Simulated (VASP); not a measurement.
# Li18S5N2 (a cell with a defect) (V_S1) in VASP: single point with PBEsol

Aim: the single point of Li18S5N2 (a cell with a defect) (V_S1) with PBEsol.

Everything below comes from runs of VASP 6.6.1. Logs are shortened: lines on timing, memory, paths and dates and some standing lists are left out, and cuts for length are marked.

## Step 1: The cell of the first run

The cell holds a defect, 25 atoms: a = 7.714 Å, b = 7.714 Å, c = 7.714 Å, α = 60.00°, β = 60.00°, γ = 60.00°.

## Step 2: Single point, PBEsol, collinear spin

Input file INCAR:

```
SYSTEM = Li18S5N2
  PREC = Accurate
  ENCUT = 520
  EDIFF = 1E-6
  ISMEAR = -1
  SIGMA = 0.01
  LREAL = Auto
  LASPH = .TRUE.
  NELM = 150
  ALGO = Normal
  ISIF = 2
  LWAVE = .FALSE.
  LCHARG = .TRUE.
  ISPIN = 2
  MAGMOM = 0 0.01 0 0.01 0.02 0 0.02 0 0.02 0 0.01 0 0.01 0.01 0 0.01 0 0.02 0.01 0.01 0.02 0.01 0 -0.01 -0.01
  LORBIT = 11
  NUPDOWN = 1.0
  GGA = PS
  LELF = .TRUE.
  LVHAR = .TRUE.
  NBANDS = 69
  NELECT = 93.0
```

Input file KPOINTS:

```
Automatic mesh
0
G
  1 1 1
  0 0 0
```

Input file POSCAR:

```
Li18S5N2
1.0
    0.0000000000      5.4547280200      5.4547280200
    5.4547280200      0.0000000000      5.4547280200
    5.4547280200      5.4547280200      0.0000000000
Li S N
18 5 2
Direct
    0.0917129203      0.6786584695      0.1483661445
    0.6661549537      0.1777712694      0.6097672465
    0.1285879721      0.0786010331      0.1118259826
    0.5820915382      0.5462063826      0.6758114112
    0.4061245040      0.3534445504      0.4152732149
    0.9719724986      0.8665898208      0.8564014620
    0.4224699748      0.8187747269      0.3955986272
    0.8612424762      0.3202407492      0.9583435204
    0.3159592948      0.8915191966      0.8752828575
    0.8171081327      0.4444014787      0.3673480470
    0.0510868395      0.1790425445      0.6805693207
    0.5723097303      0.6051319438      0.1861697022
    0.2498938294      0.2634423192      0.2006462267
    0.7538352272      0.7294396965      0.7870621809
    0.1687680753      0.6452080854      0.5698452646
    0.6843233780      0.1054737161      0.0438883584
    0.3467218204      0.3567836444      0.7995645823
    0.8502274137      0.9308689952      0.3204964501
    0.0532886672      0.0333575921      0.4760607476
    0.4764186893      0.4618210943      0.0503088569
   -0.0789764912      0.5705831266      0.5265677325
    0.5083529595     -0.0150938520     -0.0340562774
   -0.0007241136      0.5077749908     -0.0050372844
   -0.0067100563      0.0105759831     -0.0028750001
    0.4985130108      0.4913500033      0.5042620973
```

Potentials or basis: VASP PAW PBE potentials, release 64 (Li_sv, S, N).

Started as:

```console
$ cat potpaw_PBE.64/Li_sv/POTCAR potpaw_PBE.64/S/POTCAR potpaw_PBE.64/N/POTCAR > POTCAR
$ mpirun -np 1 vasp_gam > vasp.out
```

OUTCAR:

```text
SYSTEM = Li18S5N2
   PREC = Accurate
   ENCUT = 520
   EDIFF = 1E-6
   ISMEAR = -1
   LREAL = Auto
   LASPH = .TRUE.
   NELM = 150
   ISIF = 2
   ISPIN = 2
   LORBIT = 11
   NUPDOWN = 1.0
   GGA = PS
   NELECT = 93.0

 ion  position               nearest neighbor table
   1  0.092  0.679  0.148-  24 2.11   6 2.35  18 2.35  21 2.40   9 2.42  20 2.50  23 2.64
   2  0.666  0.178  0.610-  25 2.04  17 2.27  10 2.34  22 2.37  19 2.44   5 2.52
   3  0.129  0.079  0.112-  24 2.02   9 2.33   8 2.35  18 2.38  22 2.40  19 2.44  13 2.52
   4  0.582  0.546  0.676-  25 2.01  21 2.34  10 2.39  20 2.39  17 2.42   7 2.48
   5  0.406  0.353  0.415-  25 2.02  12 2.31  20 2.34  15 2.49   2 2.52
   6  0.972  0.867  0.856-  24 2.00  11 2.32   1 2.35  23 2.35  16 2.40  19 2.42
   7  0.422  0.819  0.396-  25 2.08  12 2.36  15 2.37  19 2.40   4 2.48
   8  0.861  0.320  0.958-  24 2.00  16 2.30   3 2.35  11 2.35  23 2.36  20 2.44  14 2.59
   9  0.316  0.892  0.875-  24 2.04   3 2.33  22 2.41   1 2.42  11 2.56
  10  0.817  0.444  0.367-  25 2.05   2 2.34  12 2.37   4 2.39  23 2.39  21 2.46  19 2.68
  11  0.051  0.179  0.681-  24 2.04   6 2.32  19 2.34   8 2.35  21 2.47   9 2.56
  12  0.572  0.605  0.186-  25 2.02   5 2.31   7 2.36  20 2.37  10 2.37  22 2.48  14 2.54
  13  0.250  0.263  0.201-  20 2.37  19 2.38  23 2.50   3 2.52  17 2.58
  14  0.754  0.729  0.787-  21 2.34  22 2.40  23 2.48  12 2.54   8 2.59
  15  0.169  0.645  0.570-  25 2.10  17 2.33   7 2.37  21 2.45  19 2.47   5 2.49  23 2.69
  16  0.684  0.105  0.044-  24 2.00   8 2.30  22 2.39   6 2.40  20 2.40  18 2.48
  17  0.347  0.357  0.800-  25 1.95   2 2.27  23 2.33  15 2.33  22 2.40   4 2.42  13 2.58
  18  0.850  0.931  0.320-  24 2.05  21 2.34   1 2.35   3 2.38  16 2.48
  19  0.053  0.033  0.476-  11 2.34  13 2.38   7 2.40   6 2.42   3 2.44   2 2.44  15 2.47  10 2.68

  20  0.476  0.462  0.050-   5 2.34  13 2.37  12 2.37   4 2.39  16 2.40   8 2.44   1 2.50
  21  0.921  0.571  0.527-   4 2.34  18 2.34  14 2.34   1 2.40  15 2.45  10 2.46  11 2.47
  22  0.508  0.985  0.966-   2 2.37  16 2.39  14 2.40   3 2.40  17 2.40   9 2.41  12 2.48
  23  0.999  0.508  0.995-  17 2.33   6 2.35   8 2.36  10 2.39  14 2.48  13 2.50   1 2.64  15 2.69

  24  0.993  0.011  0.997-   8 2.00   6 2.00  16 2.00   3 2.02   9 2.04  11 2.04  18 2.05   1 2.11

  25  0.499  0.491  0.504-  17 1.95   4 2.01  12 2.02   5 2.02   2 2.04  10 2.05   7 2.08  15 2.10

  LATTYP: Found a face centered cubic cell.
 ALAT       =    10.9094560400

  Lattice vectors:

 A1 = (   0.0000000000,   5.4547280200,   5.4547280200)
 A2 = (   5.4547280200,   0.0000000000,   5.4547280200)
 A3 = (   5.4547280200,   5.4547280200,   0.0000000000)

Analysis of symmetry for initial positions (statically):
=====================================================================
 Subroutine PRICEL returns:
 Original cell was already a primitive cell.

 Routine SETGRP: Setting up the symmetry group for a
 face centered cubic supercell.

 Subroutine GETGRP returns: Found  1 space group operations
 (whereof  1 operations were pure point group operations)
 out of a pool of 48 trial point group operations.

The static configuration has the point symmetry C_1 .

Analysis of symmetry for dynamics (positions and initial velocities):
=====================================================================
 Subroutine PRICEL returns:
 Original cell was already a primitive cell.

 Routine SETGRP: Setting up the symmetry group for a
 face centered cubic supercell.

 Subroutine GETGRP returns: Found  1 space group operations
 (whereof  1 operations were pure point group operations)
 out of a pool of 48 trial point group operations.

The dynamic configuration has the point symmetry C_1 .

Analysis of structural, dynamic, and magnetic symmetry:
=====================================================================
 Subroutine PRICEL returns:
 Original cell was already a primitive cell.

 Routine SETGRP: Setting up the symmetry group for a
 face centered cubic supercell.

 Subroutine GETGRP returns: Found  1 space group operations
 (whereof  1 operations were pure point group operations)
 out of a pool of 48 trial point group operations.

The overall configuration has the point symmetry C_1 .

 Subroutine INISYM returns: Found  1 space group operations
 (whereof  1 operations are pure point group operations),
 and found     1 'primitive' translations

----------------------------------------------------------------------------------------

                                     Primitive cell

  volume of cell :     324.6006

  direct lattice vectors                    reciprocal lattice vectors
     0.000000000  5.454728020  5.454728020    -0.091663599  0.091663599  0.091663599
     5.454728020  0.000000000  5.454728020     0.091663599 -0.091663599  0.091663599
     5.454728020  5.454728020  0.000000000     0.091663599  0.091663599 -0.091663599

  length of vectors
     7.714150345  7.714150345  7.714150345     0.158766010  0.158766010  0.158766010

  position of ions in fractional coordinates (direct lattice)
     0.091712920  0.678658470  0.148366145
     0.666154954  0.177771269  0.609767246
     0.128587972  0.078601033  0.111825983
     0.582091538  0.546206383  0.675811411
     0.406124504  0.353444550  0.415273215
     0.971972499  0.866589821  0.856401462
[... 17 lines left out ...]
     0.993289944  0.010575983  0.997125000
     0.498513011  0.491350003  0.504262097

  ion indices of the primitive-cell ions
   primitive index   ion index
                 1           1
                 2           2
                 3           3
                 4           4
                 5           5
                 6           6
[... 17 lines left out ...]
                24          24
                25          25

----------------------------------------------------------------------------------------

 KPOINTS: Automatic mesh

Automatic generation of k-mesh.
 Grid dimensions read from file:
 generate k-points for:    1    1    1

 Generating k-lattice:

  Cartesian coordinates                     Fractional coordinates (reciprocal lattice)
    -0.091663599  0.091663599  0.091663599     1.000000000  0.000000000  0.000000000
     0.091663599 -0.091663599  0.091663599     0.000000000  1.000000000  0.000000000
     0.091663599  0.091663599 -0.091663599     0.000000000  0.000000000  1.000000000

  Length of vectors
     0.158766010  0.158766010  0.158766010

  Shift w.r.t. Gamma in fractional coordinates (k-lattice)
     0.000000000  0.000000000  0.000000000

 Subroutine IBZKPT returns following result:
 ===========================================

 Found      1 irreducible k-points:

 Following reciprocal coordinates:
            Coordinates               Weight
  0.000000  0.000000  0.000000      1.000000
   k-points           NKPTS =      1   k-points in BZ     NKDIM =      1   number of bands    NBANDS=     69
   number of dos      NEDOS =    301   number of ions     NIONS =     25
   total plane-waves  NPLWV = 216000
   dimension x,y,z NGX =    60 NGY =   60 NGZ =   60
   dimension x,y,z NGXF=   120 NGYF=  120 NGZF=  120
   ions per type =              18   5   2
   NGX,Y,Z   is equivalent  to a cutoff of  12.93, 12.93, 12.93 a.u.
   NGXF,Y,Z  is equivalent  to a cutoff of  25.86, 25.86, 25.86 a.u.
 SYSTEM =  Li18S5N2
   PREC   = accura    normal or accurate (medium, high low for compatibility)
   ISTART =      0    job   : 0-new  1-cont  2-samecut
   ICHARG =      2    charge: 1-file 2-atom 10-const
   ISPIN  =      2    spin polarized calculation?
   LNONCOLLINEAR =      F non collinear calculations
   LSORBIT =      F    spin-orbit coupling
   LASPH  =      T    aspherical Exc in radial PAW
   ENCUT  =  520.0 eV  38.22 Ry    6.18 a.u.  14.34 14.34 14.34*2*pi/ulx,y,z
   NELM   =    150;   NELMIN=  2; NELMDL= -5     # of ELM steps
   EDIFF  = 0.1E-05   stopping-criterion for ELM
   LREAL  =      T    real-space projection
   EDIFFG = 0.1E-04   stopping-criterion for IOM
   NSW    =      0    number of steps for IOM
   IBRION =     -1    ionic relax: 0-MD 1-quasi-New 2-CG
   NFREE  =      0    steps in history (QN), initial steepest desc. (CG)
   ISIF   =      2    stress and relaxation
   ISYM   =      2    0-nonsym 1-usesym 2-fastsym
   POTIM  = 0.5000    time-step for ionic-motion
   TEBEG  =    0.0;   TEEND  =   0.0 temperature during run
   PSTRESS=    0.0 pullay stress
   NELECT =      93.0000    total number of electrons
   NUPDOWN=       1.0000    fix difference up-down
   EMIN   =  10.00;   EMAX   =-10.00  energy-range for DOS
   EFERMI =   0.00;   METHOD = LEGACY
   ISMEAR =    -1;   SIGMA  =   0.01  broadening in eV -4-tet -1-fermi 0-gaus
   EFERMI_NEDOS =   21; number of points for ismear=-14 and -15
   IALGO  =     38    algorithm
   IMIX   =      4    mixing-type and parameters
     AMIX     =   0.40;   BMIX     =  1.00
     AMIX_MAG =   1.60;   BMIX_MAG =  1.00
  volume/ion in A,a.u.               =      12.98        87.62
  Fermi-wavevector in a.u.,A,eV,Ry     =   1.079243  2.039474 15.847606  1.164766
  Thomas-Fermi vector in A             =   2.215203
   LORBIT       =     11    0 simple, 1 ext, 2 COOP (PROOUT), +10 PAW based schemes
   GGA     = PS    functional components
   LHFCALC =     F    Hartree Fock is set to
   AEXX    =    0.0000 exact exchange contribution
   IVDW    =     0    specifies the selected vdW correction
   LEPSILON=     F    determine dielectric tensor
   LRPA    =     F    only Hartree local field effects (RPA)
 spin polarized calculation
  energy-cutoff  :      520.00
  volume of cell :      324.60
 maximum number of plane-waves:      4401
 NGX is ok and might be reduce to    60
   NGX = 29   NGY = 29   NGZ = 29

 number of electron      92.9999999 magnetization       0.9999829

 Free energy of the ion-electron system (eV)
  ---------------------------------------------------
  ext. energy  EPLUGINS =         0.00000000
  ---------------------------------------------------
  free energy    TOTEN  =       -97.80771734 eV

  energy without entropy =      -97.80771734  energy(sigma->0) =      -97.80771734

 E-fermi :   2.6024     XC(G=0):  -8.7152

 val. band max:        2.6102668065   @ k =   0.0000   0.0000   0.0000
 cond. band min:       3.4825499204   @ k =   0.0000   0.0000   0.0000
 fundamental gap:      0.8722831140
 Fermi energy:         2.9612050014

 spin component 1

 k-point     1 :       0.0000    0.0000    0.0000
  band No.  band energies     occupation
      1     -42.4856      1.00000
      2     -42.4609      1.00000
      3     -41.9587      1.00000
      4     -41.8413      1.00000
      5     -41.8209      1.00000
      6     -41.7616      1.00000
[... 50 lines left out ...]
     57       7.8618      0.00000
     58       7.9768      0.00000
 Fermi energy:         2.6023969709

 spin component 2

 k-point     1 :       0.0000    0.0000    0.0000
  band No.  band energies     occupation
      1     -42.4816      1.00000
      2     -42.4567      1.00000
      3     -41.9266      1.00000
      4     -41.8123      1.00000
      5     -41.7900      1.00000
      6     -41.7511      1.00000
[... 50 lines left out ...]
     57       8.0373      0.00000
     58       8.1918      0.00000
 [bands above 58 left out]

------------------------ aborting loop because EDIFF is reached ----------------------------------------

  FORCE on cell =-STRESS in cart. coord.  units (eV):
  Direction    XX          YY          ZZ          XY          YZ          ZX
  --------------------------------------------------------------------------------------
  -------------------------------------------------------------------------------------
  Total        0.4333767     -0.7491418      0.6943155      0.7533973      0.3994619     -0.3217048
  in kB        2.1390790     -3.6976457      3.4270316      3.7186501      1.9716811     -1.5878842
  external PRESSURE =       0.6228217 kB  Pullay stress =       0.0000000 kB

 VOLUME and BASIS-vectors are now :
 -----------------------------------------------------------------------------
  energy-cutoff  :      520.00
  volume of cell :      324.60
      direct lattice vectors                 reciprocal lattice vectors
     0.000000000  5.454728020  5.454728020    -0.091663599  0.091663599  0.091663599
     5.454728020  0.000000000  5.454728020     0.091663599 -0.091663599  0.091663599
     5.454728020  5.454728020  0.000000000     0.091663599  0.091663599 -0.091663599

 POSITION                                       TOTAL-FORCE (eV/Angst)
 -----------------------------------------------------------------------------------
      4.51119      1.30957      4.20217        -0.003579     -0.033606      0.004297
      4.29581      6.95981      4.60339         0.026198      0.050550      0.111750
      1.03873      1.31139      1.13016        -0.017789     -0.068792      0.012451
      6.66577      6.86152      6.15456        -0.052645      0.060826     -0.067313
      4.19315      4.48050      4.14324         0.102399     -0.035172      0.051851
      9.39845      9.97328     10.02886        -0.029585      0.071294     -0.058105
[... 17 lines left out ...]
      5.49673     10.85717      5.47582         0.007311     -0.028394      0.010553
      5.43079      5.46987      5.39943        -0.019472      0.029262     -0.016261
 -----------------------------------------------------------------------------------
    total drift:                               -0.007279     -0.004266      0.000164

  FREE ENERGIE OF THE ION-ELECTRON SYSTEM (eV)
  ---------------------------------------------------
  free  energy   TOTEN  =       -97.8077173420 eV

  energy  without entropy=      -97.8077173420  energy(sigma->0) =      -97.80771734

 total charge

# of ion       s       p       d       tot
------------------------------------------
    1        2.023   0.077   0.000   2.100
    2        2.028   0.087   0.000   2.116
    3        2.026   0.088   0.000   2.113
    4        2.029   0.089   0.000   2.118
    5        2.030   0.073   0.000   2.103
    6        2.028   0.089   0.000   2.117
[... 17 lines left out ...]
   24        1.198   2.433   0.000   3.631
   25        1.198   2.433   0.000   3.631
--------------------------------------------------
tot         45.275  18.875   0.000  64.150

 magnetization (x)

# of ion       s       p       d       tot
------------------------------------------
    1        0.000   0.000   0.000   0.000
    2        0.002   0.006   0.000   0.008
    3       -0.000   0.000   0.000   0.000
    4        0.002   0.005   0.000   0.007
    5        0.005   0.008   0.000   0.014
    6        0.000   0.001   0.000   0.001
[... 17 lines left out ...]
   24        0.001  -0.014   0.000  -0.012
   25        0.001  -0.010   0.000  -0.009
--------------------------------------------------
tot          0.052   0.047   0.000   0.099
```

Run time: 4.9 min. Hardware: 1 thread of Intel Xeon Platinum 8259CL at 2.50GHz (Skylake/Cascade Lake), shared host; peak memory 0.62 GiB.

What came out:

| Item | Value |
| --- | --- |
| Free energy | -97.8077 eV |
| Largest force | 0.186 eV/Å |
| Net moment | 1.00 μB per cell |
| Valence electrons inside the program's atomic spheres | Li 2.10, 2.12, 2.11, 2.09, 2.13; S 3.78, 3.79, 3.81; N 3.63 |

Forces in eV/Å, atoms in the order of the input:
```
Li  -0.004 -0.034  0.004
Li   0.026  0.051  0.112
Li  -0.018 -0.069  0.012
Li  -0.053  0.061 -0.067
Li   0.102 -0.035  0.052
Li  -0.030  0.071 -0.058
Li  -0.076 -0.040 -0.061
Li   0.011  0.059  0.060
Li   0.060  0.003 -0.113
Li  -0.037 -0.077  0.033
Li   0.087 -0.037 -0.033
Li  -0.031  0.051  0.007
Li  -0.012 -0.074 -0.007
Li  -0.039  0.072 -0.030
Li  -0.012  0.041 -0.002
Li  -0.080 -0.063  0.055
Li   0.066 -0.084 -0.026
Li  -0.056  0.050  0.064
S   -0.015  0.045  0.125
S    0.029  0.040 -0.132
S    0.182 -0.025  0.030
S   -0.107 -0.006 -0.007
S    0.015 -0.002 -0.013
N    0.007 -0.028  0.011
N   -0.019  0.029 -0.016
```

Caveat: the k points lie up to 1.00 Å⁻¹ apart; the cell carries a net charge on a neutralising background, which shifts energy and pressure; the cell is charged against a uniform background, so pressure and absolute levels hang on convention; the cutoff is under 1.25 times the usual one of these potentials, so pressure, stress and relaxed cells hold a basis-set (Pulay) error; the PAW data sets were made with another functional, which shifts forces and pressure a little; the total moment is fixed, so each spin has its own Fermi level.
